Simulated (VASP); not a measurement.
# CdTe: G0W0 on PBE, by tags set

CdTe, F-43m (no. 216), 2 atoms in the cell. PBE, GW; PAW potentials Te_GW, Cd_GW (PBE set).

| Tags set | Quasiparticle gap on the mesh (eV) | Gap of the starting point on the mesh (eV) | Quasiparticle gap at the zone centre (eV) | Starting gap at the zone centre (eV) | Correction of the gap between the band edges on the mesh (eV) | Time (s) |
|---|---|---|---|---|---|---|
| defaults | 1.55 | 0.83 | 1.55 | 0.83 | 0.72 | 23 |
| LMAXFOCKAE=-1 | 1.58 | 0.83 | 1.58 | 0.83 | 0.75 | 22 |
| LMAXFOCKAE=0 | 1.60 | 0.83 | 1.60 | 0.83 | 0.77 | 20 |
| LMAXFOCKAE=2 | 1.55 | 0.83 | 1.55 | 0.83 | 0.72 | 20 |
| NMAXFOCKAE=2 | 1.57 | 0.83 | 1.57 | 0.83 | 0.74 | 24 |
| LMAXFOCK=2 | 1.57 | 0.83 | 1.57 | 0.83 | 0.74 | 18 |
| LASPH=False | 1.55 | 0.83 | 1.55 | 0.83 | 0.72 | 19 |

Limits: spin-orbit coupling is left out, which can change the gap by several tenths of an eV or more with Te.

## Input of the first row

INCAR.step1:
```
ALGO     = Normal         # electronic algorithm
EDIFF    = 1E-8           # SCF threshold, eV
ENCUT    = 300            # plane-wave cutoff, eV
GGA      = PE             # functional
ISMEAR   = 0              # smearing method
KPAR     = 4            
LASPH    = True           # aspherical terms in the spheres
LCHARG   = False          # write CHGCAR
LREAL    = False          # projectors in reciprocal space
LWAVE    = True           # write WAVECAR
NELM     = 150            # most SCF steps
PREC     = Accurate       # precision mode
SIGMA    = 0.05           # smearing width, eV
```

INCAR.step2, as INCAR.step1 but for:
```
- ALGO = Normal
- NELM = 150
+ ALGO = Exact
+ ISTART = 1
+ LOPTICS = True
+ NBANDS = 228
+ NELM = 1
```

INCAR.step3, as INCAR.step2 but for:
```
- ALGO = Exact
- EDIFF = 1E-8
- LOPTICS = True
- LWAVE = True
- NELM = 1
+ ALGO = EVGW0
+ ENCUTGW = 130
+ LWAVE = False
+ NBANDSGW = 13
+ NELMGW = 1
+ NOMEGA = 96
+ OMEGAMAX = 30
+ PRECFOCK = Fast
```

KPOINTS:
```
k-points
0
Gamma
  3 3 3
```

POSCAR:
```
CdTe
1.0
    0.0000000000      3.2050000000      3.2050000000
    3.2050000000      0.0000000000      3.2050000000
    3.2050000000      3.2050000000      0.0000000000
Te Cd
1 1
Direct
    0.7500000000      0.7500000000      0.7500000000
    0.0000000000      0.0000000000      0.0000000000
```

Commands (each step's output is kept before the next begins):
```
cat potpaw_PBE.64/Te_GW/POTCAR potpaw_PBE.64/Cd_GW/POTCAR > POTCAR
cp INCAR.step1 INCAR
mpirun -np 4 vasp_std > vasp.out
cp INCAR.step2 INCAR
mpirun -np 4 vasp_std > vasp.out
cp INCAR.step3 INCAR
mpirun -np 4 vasp_std > vasp.out
```

Changes of the last row against the first:
```
(all steps)
- LASPH = True
+ LASPH = False
```

VASP 6.6.1 took 23 s on 4 cores (AMD EPYC 9R45 (Zen 5)), a shared host.
